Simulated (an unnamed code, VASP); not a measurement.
**NaCl: VASP beside the unnamed code**

Wanted: the spread between two codes on one cell, functional and k mesh. The cell is taken from a series of runs on this material, whose earlier steps may have relaxed, scaled, displaced or heated it; both programs get it as it stands.

Main program and level: unnamed code; plane waves, with VASP 6.6.1 beside it; B3LYP.

### Step 1. The starting structure

The structure is cubic, space group Fm-3m (No. 225). The conventional cell has a = 5.620 Å, b = 5.620 Å, c = 5.620 Å, α = 90.00°, β = 90.00°, γ = 90.00°. Nearest to Na lie 6 Cl at 2.81 Å. Nearest to Cl lie 6 Na at 2.81 Å. Farther neighbours and most contacts between anions are not listed.

Structure file:

```cif
data_structure
_symmetry_space_group_name_H-M 'Fm-3m'
_symmetry_Int_Tables_number 225
_cell_length_a 5.6200
_cell_length_b 5.6200
_cell_length_c 5.6200
_cell_angle_alpha 90.000
_cell_angle_beta 90.000
_cell_angle_gamma 90.000
_cell_volume 177.50
loop_
_atom_site_label
_atom_site_type_symbol
_atom_site_symmetry_multiplicity
_atom_site_Wyckoff_symbol
_atom_site_fract_x
_atom_site_fract_y
_atom_site_fract_z
_atom_site_occupancy
Na1 Na 4 a 0.00000 0.00000 0.00000 1
Cl1 Cl 4 b 0.50000 0.00000 0.00000 1
```

### Step 2. The unnamed code: single point, B3LYP

The unnamed code runs on its default PAW (the set named soft_2) files.

A single point takes one fixed geometry, so differences don't come from the geometry; what else differs is listed under the comparison.

The input, input.yaml:

```yaml
crystal:
  lattice:
    - [0.0, 2.81, 2.81]
    - [2.81, 0.0, 2.81]
    - [2.81, 2.81, 0.0]
  atoms:
    - { symbol: Na, position: [0.0, 0.0, 0.0] }
    - { symbol: Cl, position: [0.5, 0.5, 0.5] }
kpoints:
  mp_grid: { grid: [6, 6, 6] }
  band_path:
    path:
      - [0.0, 0.0, 0.0]
      - [0.5, 0.0, 0.5]
      - [0.625, 0.25, 0.625]
      - [0.375, 0.375, 0.75]
      - [0.5, 0.5, 0.5]
      - [0.5, 0.25, 0.75]
    npoints: 1
hamiltonian:
  xc: b3lyp
scf:
  occupations: { method: gaussian, width: 0.02 }
  n_extra_bands: 5
output:
  eigenvalues: true
  populations: true
```

Started as:

```
dft run input.yaml --threads 8 --pin off --max-ram 16384MiB --backend cpu --events-out ev --progress --plain --runs-dir out
```

Numbers of over 12 decimals in the logs are rounded to 6 here.

Log:

```text
scf.n_extra_bands = 5 over 8 filled bands (N_el = 16.0): the run solves 13 bands
Engine: dft, x86_64-unknown-linux-gnu
Pseudopotentials: kind: paw
Pseudopotential: Na, paw, valence charge 9, recommended cutoff 420 eV (normal), Na.paw
Pseudopotential: Cl, paw, valence charge 7, recommended cutoff 420 eV (normal), Cl.paw
Functional definition: B3LYP
  parameter a0 = 0.2
  parameter ax = 0.72
  parameter ac = 0.81
  exchange = (1 - a0 - ax)*slater_x + ax*b88_x + a0*exact_x
  correlation = (1 - ac)*vwn_rpa_c + ac*lyp_c
Crystal: 2 atoms, lattice volume = 44.376 Å³
Basis set: ecut = 420 eV, 893 PW (Γ), exchange–correlation on 54×54×54 points (8 copies of the dense FFT grid, shifted against one another)
Bands: 13, of which v1, the nominal top of the filled ones, is band 8 counted from 1 (7 counted from 0)
Symmetry: 48 space group operations
Space group: Fm-3m (ITA 225), of the structure as read, at distance tolerance 3.5e-5 Å
k-points: 16 of 216
Non-local potential: Na, projectors of the file, l = 0: 3, l = 1: 2, l = 2: 1
Non-local potential: Cl, projectors of the file, l = 0: 2, l = 1: 2, l = 2: 2
PAW form: soft (Blöchl's): semilocal exchange-correlation on the pseudo side does not see the compensation charge
PAW frozen core: Na, regenerated for the run's functional, and the local potential with it (the file was generated under x = pbe(κ = 0.804, μ = 0.219515), c = pbe(β = 0.066725))
PAW frozen core: Cl, regenerated for the run's functional, and the local potential with it (the file was generated under x = pbe(κ = 0.804, μ = 0.219515), c = pbe(β = 0.066725))
PAW one-centre angular grid: Na, 110 points (default); XC on 64 Gauss nodes
PAW one-centre angular grid: Cl, 110 points (default); XC on 64 Gauss nodes
Initial density: superposition of atomic densities (neutral atoms: chi_scale 0, normalization atom), corrected by the library's trained network
Initial wavefunctions: pseudopotential atomic-orbital guess
Functional: x = 0.1 slater + 0.9 b88, c = 0.19 vwn_rpa + 0.81 lyp, warm-up for x = 0.08 slater + 0.72 b88 + 0.2 exact, c = 0.19 vwn_rpa + 0.81 lyp
SCF iter   1: F=—  HF=-2576.890501 eV  |F-HF|=—  |Δ(HF+E_count)|=         —  Δρ=3.76e-3  dr2=5.08e-3  ethr=1.77e-3  ⟨swp⟩=9.2  Hψ=1001  notcnv=0
preconditioner: auto → none  [insulator: Δε(μ)=5.216 eV  Ē_g=21.914 eV  σ=0.020 eV  W_gap=1.00  n_scr=14 (ndim 8)  ℏωp=20.9 eV  f_vac=0.032  D(μ)=0.00/eV (n_scr^D=0)]
iter 2 solved again at ethr=1.48e-6 eV; its pass at ethr=3.18e-5 eV (dr2=2.37e-4 eV) is discarded
SCF iter   2: F=-2576.888785 eV  HF=-2576.888866 eV  |F-HF|=8.15e-5  |Δ(HF+E_count)|=   1.63e-3  Δρ=9.68e-4  dr2=2.38e-4  ethr=1.48e-6  ⟨swp⟩=2.2  Hψ=929  notcnv=0  defer=5
SCF 1 stopped early in 2 iterations: F = -2576.888785 eV  dr2 = 2.38e-4
  greatest PAW one-centre occupation: 0.999 electrons in one spin orbital (limit 2), on the Na atom at site 0 (counted from 0), in its partial waves of l = 0
Initial density: handed on by an earlier stage of this run
Initial wavefunctions: those handed on with the density
Functional: x = 0.08 slater + 0.72 b88 + 0.2 exact, c = 0.19 vwn_rpa + 0.81 lyp
Frozen-core exchange: fock
SCF iter   1: F=—  HF=-2578.585691 eV  |F-HF|=—  |Δ(HF+E_count)|=         —  Δρ=3.35e-3  dr2=2.55e-3  ethr=1.49e-5  ⟨swp⟩=5.7  Hψ=833  notcnv=0
preconditioner: auto → none  [insulator: Δε(μ)=6.805 eV  Ē_g=16.516 eV  σ=0.020 eV  W_gap=1.00  n_scr=14 (ndim 8)  ℏωp=15.8 eV  f_vac=0.033  D(μ)=0.00/eV (n_scr^D=0)]
SCF iter   2: F=—  HF=-2578.584128 eV  |F-HF|=—  |Δ(HF+E_count)|=   1.56e-3  Δρ=7.27e-4  dr2=2.74e-4  ethr=1.45e-5  ⟨swp⟩=3.0  Hψ=471  notcnv=0
SCF iter   3: F=—  HF=-2578.585330 eV  |F-HF|=—  |Δ(HF+E_count)|=   1.20e-3  Δρ=4.46e-4  dr2=6.53e-5  ethr=8.45e-7  ⟨swp⟩=3.1  Hψ=439  notcnv=0
SCF iter   4: F=—  HF=-2578.585307 eV  |F-HF|=—  |Δ(HF+E_count)|=   2.31e-5  Δρ=1.18e-4  dr2=4.65e-6  ethr=3.83e-7  ⟨swp⟩=3.0  Hψ=390  notcnv=0
SCF iter   5: F=-2578.585311 eV  HF=-2578.585313 eV  |F-HF|=1.57e-6  |Δ(HF+E_count)|=   5.88e-6  Δρ=3.41e-5  dr2=7.29e-7  ethr=2.39e-8  ⟨swp⟩=2.3  Hψ=361  notcnv=0  defer=1
SCF 2 stopped early in 5 iterations: F = -2578.585311 eV  dr2 = 7.29e-7
hybrid outer 1: dexx = +1.236e-3 eV, tail = 4.46e-6 eV
Frozen-core exchange: fock
SCF iter   1: F=—  HF=-2578.585301 eV  |F-HF|=—  |Δ(HF+E_count)|=         —  Δρ=3.15e-5  dr2=2.98e-7  ethr=1.40e-7  ⟨swp⟩=5.2  Hψ=570  notcnv=0
preconditioner: auto → none  [insulator: Δε(μ)=6.837 eV  Ē_g=16.527 eV  σ=0.020 eV  W_gap=1.00  n_scr=14 (ndim 8)  ℏωp=15.8 eV  f_vac=0.036  D(μ)=0.00/eV (n_scr^D=0)]
iter 2 solved again at ethr=2.01e-11 eV; its pass at ethr=1.32e-9 eV (dr2=3.22e-9 eV) is discarded
SCF iter   2: F=-2578.585301 eV  HF=-2578.585301 eV  |F-HF|=2.61e-10  |Δ(HF+E_count)|=   1.15e-7  Δρ=6.07e-6  dr2=8.50e-9  ethr=2.01e-11  ⟨swp⟩=2.2  Hψ=819  notcnv=0  defer=1
SCF 3 converged in 2 iterations: F = -2578.585301 eV  dr2 = 8.50e-9
hybrid outer 2: dexx = +2.872e-8 eV, tail = 1.97e-8 eV, Δε = 1.78e-3 eV (about 1.83e-4 eV left of the loop's levels)
The result ahead of the solve for the band table, with the exchange loop's own table, told since no file at a place of the run's own has it by now; the run can take it back:
hybrid SCF converged: 2 outer / 7 inner (+2 warm-up), last move |dexx| = 2.87e-8 eV, tail = 1.97e-8 eV
Stability not checked: this state was not tested for a lower state beside it, because the functional holds exact exchange (a hybrid, or Hartree-Fock), whose exchange loop this test does not read (fock_operator; see scf.lower_state_search)
Free energy (F): -2578.585301 eV
Frozen-core exchange: fock
Harris-Foulkes:  -2578.585301 eV  (|F-HF|=2.61e-10)
Internal energy: -2578.585301 eV  (E = F + TS)
E sigma→0 (E₀):  -2578.585301 eV
Fermi energy:    3.586744 eV
--- Per-component energies (eV) ---
  E_band       = -269.498090
  E_kinetic    = 283.922194
  E_local      = -1526.158307  (includes V_loc(G=0)·N_el)
  E_nonlocal   = 143.227947
  E_hartree    = 538.872829
  E_xc         = -120.438795
  E_vxc        = -141.104238  (∫ρ·V_xc dr)
  E_exx        = -52.064038  (= α·E_x^exact, valence–valence)
  E_paw        = -906.394962  (= ΣΔE_a)
  E_vpaw       = -3.002424  (= ΣTr[D̂ρ^β])
  E_aug_tail   = 0.000083  (compensation charges beyond the density's cutoff)
  E_ewald      = -939.485157
  E_core_change = -0.067094  (= ΣΔE_core)
  E_smearing   = -0.000000  (= −TS)
  E_closure    = 0.000000  (closes the sum)
  Σ components = -2578.585301   (vs F -2578.585301, Δ=4.55e-13)
--- Band table (eV; the first three rows and the last of 16) ---
  k-point 0: bands = [... 4 lower, -13.4898, 0.1686, 0.1686, 0.1686, 7.0048, 13.0468, 13.0468]
  k-point 1: bands = [... 4 lower, -13.4025, -0.4627, 0.0924, 0.0924, 7.8445, 12.2932, 13.3424]
  k-point 2: bands = [... 4 lower, -13.2199, -1.4698, -0.0530, -0.0530, 8.9905, 12.1510, 13.1563]
  k-point 15: bands = [... 4 lower, -13.0558, -1.3814, -0.8180, -0.6064, 10.3019, 10.8517, 12.6156]
NSCF: frozen V_eff on 6 k-points
hybrid SCF converged: 2 outer / 7 inner (+2 warm-up), last move |dexx| = 2.87e-8 eV, tail = 1.97e-8 eV
Stability not checked: this state was not tested for a lower state beside it, because the functional holds exact exchange (a hybrid, or Hartree-Fock), whose exchange loop this test does not read (fock_operator; see scf.lower_state_search)
Free energy (F): -2578.585301 eV
Frozen-core exchange: fock
Harris-Foulkes:  -2578.585301 eV  (|F-HF|=2.61e-10)
Internal energy: -2578.585301 eV  (E = F + TS)
E sigma→0 (E₀):  -2578.585301 eV
Fermi energy:    3.586744 eV
--- Per-component energies (eV) ---
  E_band       = -269.498090
  E_kinetic    = 283.922194
  E_local      = -1526.158307  (includes V_loc(G=0)·N_el)
  E_nonlocal   = 143.227947
  E_hartree    = 538.872829
  E_xc         = -120.438795
  E_vxc        = -141.104238  (∫ρ·V_xc dr)
  E_exx        = -52.064038  (= α·E_x^exact, valence–valence)
  E_paw        = -906.394962  (= ΣΔE_a)
  E_vpaw       = -3.002424  (= ΣTr[D̂ρ^β])
  E_aug_tail   = 0.000083  (compensation charges beyond the density's cutoff)
  E_ewald      = -939.485157
  E_core_change = -0.067094  (= ΣΔE_core)
  E_smearing   = -0.000000  (= −TS)
  E_closure    = 0.000000  (closes the sum)
  Σ components = -2578.585301   (vs F -2578.585301, Δ=4.55e-13)
--- Band table (eV; the first three rows and the last of 16) ---
  k-point 0: bands = [... 4 lower, -13.4898, 0.1686, 0.1686, 0.1686, 7.0048, 13.0467, 13.0467, 13.0467, ... 1 higher]
  k-point 1: bands = [... 4 lower, -13.4024, -0.4627, 0.0924, 0.0924, 7.8445, 12.2931, 13.3424, 13.3424, ... 1 higher]
  k-point 2: bands = [... 4 lower, -13.2199, -1.4698, -0.0530, -0.0530, 8.9905, 12.1510, 13.1563, 13.1563, ... 1 higher]
  k-point 15: bands = [... 4 lower, -13.0557, -1.3813, -0.8179, -0.6064, 10.3019, 10.8517, 12.6156, 14.1169, ... 1 higher]
--- Löwdin populations: 2 sites ---
  site symbol       q [e]
     0     Na      8.2874
     1     Cl      7.6788
  spilling = 0.002116 (of n_electrons = 16.000000)
```

The job ended after 13 s (8 threads of Intel Xeon Platinum 8488C (Sapphire Rapids), shared host; peak memory 1.1 GiB).

Reading the cycles: dr2 is the Hartree energy of the density residual (eV), the measure of convergence; HF is the Harris–Foulkes estimate of the energy, which meets the free energy F at convergence.

### Step 3. VASP: single point, B3LYP

The same cell, functional (in two slightly different forms), mesh and smearing now go to VASP, with its own data sets.

Lines of VASP's logs that name or quote its potential files are left out.

The run reads the wave functions of an earlier VASP run, which isn't shown here.

The input, INCAR:

```
SYSTEM = NaCl
PREC = Accurate
ENCUT = 400
EDIFF = 1E-06
NELM = 100
ISMEAR = 0
SIGMA = 0.02
LREAL = .FALSE.
ALGO = Normal
LHFCALC = .TRUE.
AEXX = 0.2
GGA = B3
AGGAX = 0.72
AGGAC = 0.81
ALDAC = 0.19
LASPH = .TRUE.
NBANDS = 13
PRECFOCK = Fast
LORBIT = 11
LWAVE = .FALSE.
LCHARG = .FALSE.
KPAR = 8
ISIF = 2
```

The input, POSCAR:

```
NaCl
1.0
    0.0000000000      2.8100000000      2.8100000000
    2.8100000000      0.0000000000      2.8100000000
    2.8100000000      2.8100000000      0.0000000000
Na Cl
1 1
Direct
    0.0000000000      0.0000000000      0.0000000000
    0.5000000000      0.5000000000      0.5000000000
```

The input, KPOINTS:

```
Automatic mesh
0
Gamma
6 6 6
0 0 0
```

Potentials, in the order of the species: Na_pv and Cl (PBE family, release 64).

Started as:

```
mpirun -np 8 vasp_std
```

Log:

```text
[banner, memory and clock lines left out]
running    8 mpi-ranks, on    1 nodes
 distrk:  each k-point on    1 cores,    8 groups
 distr:  one band on    1 cores,    1 groups

 POSCAR found type information on POSCAR NaCl
 POSCAR found :  2 types and       2 ions
|                                                                             |
|           W    W    AA    RRRRR   N    N  II  N    N   GGGG   !!!           |
|           W    W   A  A   R    R  NN   N  II  NN   N  G    G  !!!           |
|           W    W  A    A  R    R  N N  N  II  N N  N  G       !!!           |
|           W WW W  AAAAAA  RRRRR   N  N N  II  N  N N  G  GGG   !            |
|           WW  WW  A    A  R   R   N   NN  II  N   NN  G    G                |
|           W    W  A    A  R    R  N    N  II  N    N   GGGG   !!!           |
|                                                                             |
|     For optimal performance we recommend to set                             |
|       NCORE = 2 up to number-of-cores-per-socket                            |
|     NCORE specifies how many cores store one orbital (NPAR=cpu/NCORE).      |
|     This setting can greatly improve the performance of VASP for DFT.       |
|     The default, NCORE=1 might be grossly inefficient on modern             |
|     multi-core architectures or massively parallel machines. Do your        |
|     Unfortunately you need to use the default for GW and RPA                |
|     calculations (for HF NCORE is supported but not extensively tested      |
|     yet).                                                                   |
|                                                                             |

|                                                                             |
|               ----> ADVICE to this user running VASP <----                  |
|                                                                             |
|     You enforced a specific xc type in the INCAR file but a different       |
|     [... a line on the potential file left out ...]
|     I HOPE YOU KNOW WHAT YOU ARE DOING!                                     |
|                                                                             |

 LDA part: xc-table for (Slater(with rela. corr.)+VWN3), standard interpolation
 found WAVECAR, reading the header
 POSCAR, INCAR and KPOINTS ok, starting setup
 FFT: planning ... GRIDC
 FFT: planning ... GRID_SOFT
 FFT: planning ... GRID
 reading WAVECAR
 the WAVECAR file was read successfully
 initial charge from wavefunction
 entering main loop
       N       E                     dE             d eps       ncg     rms          rms(c)
DAV:   1    -0.778786265057E+01   -0.77879E+01   -0.10731E-01   511   0.350E+00    0.286E-01
DAV:   2    -0.778807928893E+01   -0.21664E-03   -0.53514E-03   494   0.831E-01    0.209E-01
DAV:   3    -0.778779360850E+01    0.28568E-03   -0.10075E-03   511   0.303E-01    0.108E-01
DAV:   4    -0.778783601819E+01   -0.42410E-04   -0.18014E-04   526   0.120E-01    0.642E-02
DAV:   5    -0.778785679141E+01   -0.20773E-04   -0.12312E-05   486   0.389E-02    0.407E-02
DAV:   6    -0.778786329822E+01   -0.65068E-05   -0.15094E-06   466   0.168E-02    0.256E-02
DAV:   7    -0.778786588440E+01   -0.25862E-05   -0.66488E-07   409   0.885E-03    0.160E-02
DAV:   8    -0.778786694178E+01   -0.10574E-05   -0.21959E-07   253   0.474E-03    0.101E-02
DAV:   9    -0.778786735283E+01   -0.41105E-06   -0.91718E-08   253   0.306E-03
   1 F= -.77878674E+01 E0= -.77878674E+01  d E =-.583025E-17
```

Hardware: 8 MPI ranks of Intel Xeon 6975P-C (Granite Rapids), shared host.

From OUTCAR (step 3):

```text
ion  position               nearest neighbor table
   1  0.000  0.000  0.000-
   2  0.500  0.500  0.500-

  LATTYP: Found a face centered cubic cell.
 ALAT       =     5.6200000000

 Subroutine GETGRP returns: Found 48 space group operations
 (whereof 48 operations were pure point group operations)

The static configuration has the point symmetry O_h .

 Found     16 irreducible k-points:

   k-points           NKPTS =     16   k-points in BZ     NKDIM =    216   number of bands    NBANDS=     13

   dimension x,y,z NGX =    28 NGY =   28 NGZ =   28
   dimension x,y,z NGXF=    56 NGYF=   56 NGZF=   56

   ENCUT  =  400.0 eV  29.40 Ry    5.42 a.u.   6.48  6.48  6.48*2*pi/ulx,y,z

   NELECT =      14.0000    total number of electrons

 k-points in reciprocal lattice and weights: Automatic mesh
   0.00000000  0.00000000  0.00000000       0.005
   0.16666667  0.00000000  0.00000000       0.037
   0.33333333  0.00000000  0.00000000       0.037
   0.50000000  0.00000000  0.00000000       0.019
   0.16666667  0.16666667  0.00000000       0.028
   0.33333333  0.16666667  0.00000000       0.111
   0.50000000  0.16666667  0.00000000       0.111
  -0.33333333  0.16666667  0.00000000       0.111
  -0.16666667  0.16666667  0.00000000       0.056
[...]
-0.33333333  0.33333333  0.16666667       0.111
  -0.33333333  0.50000000  0.16666667       0.056

  exchange ACFDT corr.  =         0.00000000  see jH, gK, PRB 81, 115126

 average (electrostatic) potential at core
       1 -41.9510       2 -89.6938

 E-fermi :  -1.5782

 k-point     1 :       0.0000    0.0000    0.0000
  band No.  band energies     occupation
    ...
      3     -24.4172      2.00000
      4     -15.3330      2.00000
      5      -1.6894      2.00000
      6      -1.6894      2.00000
      7      -1.6894      2.00000
      8       5.1582      0.00000
      9      11.2619      0.00000
     10      11.2619      0.00000
     11      11.2619      0.00000
     12      13.5340      0.00000
    ...

 k-point     2 :       0.1667    0.0000    0.0000
  band No.  band energies     occupation
    ...
      3     -24.4176      2.00000
      4     -15.2449      2.00000
      5      -2.3200      2.00000
      6      -1.7652      2.00000
      7      -1.7652      2.00000
      8       5.9959      0.00000
      9      10.4812      0.00000
     10      11.5588      0.00000
     11      11.5588      0.00000
     12      13.1918      0.00000
    ...

 k-point     3 :       0.3333    0.0000    0.0000
  band No.  band energies     occupation
    ...
      3     -24.4185      2.00000
      4     -15.0604      2.00000
      5      -3.3273      2.00000
      6      -1.9099      2.00000
      7      -1.9099      2.00000
      8       7.1428      0.00000
      9      10.3119      0.00000
     10      11.3604      0.00000
     11      11.3605      0.00000
     12      14.3307      0.00000
    ...

  Total        0.2359332      0.2359332      0.2359332     -0.0000000     -0.0000000      0.0000000
  in kB        8.5182545      8.5182545      8.5182545     -0.0000000     -0.0000000      0.0000000
  external PRESSURE =       8.5182545 kB  Pullay stress =       0.0000000 kB

  energy-cutoff  :      400.00
  volume of cell :       44.38
      direct lattice vectors                 reciprocal lattice vectors
     0.000000000  2.810000000  2.810000000    -0.177935943  0.177935943  0.177935943
     2.810000000  0.000000000  2.810000000     0.177935943 -0.177935943  0.177935943
     2.810000000  2.810000000  0.000000000     0.177935943  0.177935943 -0.177935943

 POSITION                                       TOTAL-FORCE (eV/Angst)
 -----------------------------------------------------------------------------------
      0.00000      0.00000      0.00000        -0.000000     -0.000000     -0.000000
      2.81000      2.81000      2.81000         0.000000      0.000000      0.000000
 -----------------------------------------------------------------------------------
    total drift:                                0.000000      0.000000      0.000000

  FREE ENERGIE OF THE ION-ELECTRON SYSTEM (eV)
  ---------------------------------------------------
  free  energy   TOTEN  =        -7.7878673528 eV

  energy  without entropy=       -7.7878673528  energy(sigma->0) =       -7.78786735

 total charge
# of ion       s       p       d       tot
------------------------------------------
    1        0.041   5.983   0.000   6.025
    2        1.594   3.600   0.000   5.194
--------------------------------------------------
tot          1.635   9.584   0.000  11.219

[... 3 further parts left out ...]
```

The run ends at a pressure of 0.85 GPa.

### Step 4. Side by side

Known differences besides the potentials themselves: exact exchange at q = 0 is treated differently, which shows on coarse meshes; VASP keeps PBE cores, the unnamed code makes them for the functional; the data sets hold 16 valence electrons in the unnamed code (on its default PAW (the set named soft_2) files) and 14 in VASP; the cutoff is 420 eV in the unnamed code and 400 eV in VASP; VASP's log shows a relativistic correction to its local exchange, the unnamed code's none; VASP takes a coarser grid for exact exchange (PRECFOCK = Fast). Total energies have different zeros and are not compared.

Both answers:

| quantity | unnamed code | VASP | difference |
| --- | --- | --- | --- |
| gap on the k mesh (eV) | 6.836 | 6.848 | -0.011 |

A gap on the mesh is an upper bound, since the band edges may lie between its points.

### Step 5. What came out

| Quantity | Value |
| --- | --- |
| difference in gap on the k mesh (single point, B3LYP) | -0.011 eV |

In words: The difference in gap on the k mesh is -0.011 eV (single point, B3LYP), within the 0.08 eV picked in this series as the mark of a large difference. The data sets hold unlike numbers of valence electrons (16 in the unnamed code and 14 in VASP), so part of the differences may come from the potentials. How closely two codes agree says nothing of how well the functional describes the real material.

[Lines on the potential files, build, host, timing and source positions are cut from VASP's logs without a mark.]

[Logs are printed without paths, hosts, clocks, repeated set-up lines and the standing remarks that a program may print on its own settings, such as how far it seeks lower states.]

[Hosts, paths, dates, database ids (printed as entryN), source tags and the programs' standing remarks are cut or masked in the printed files.]

[VASP runs that did not converge can be left out without a line of their own.]
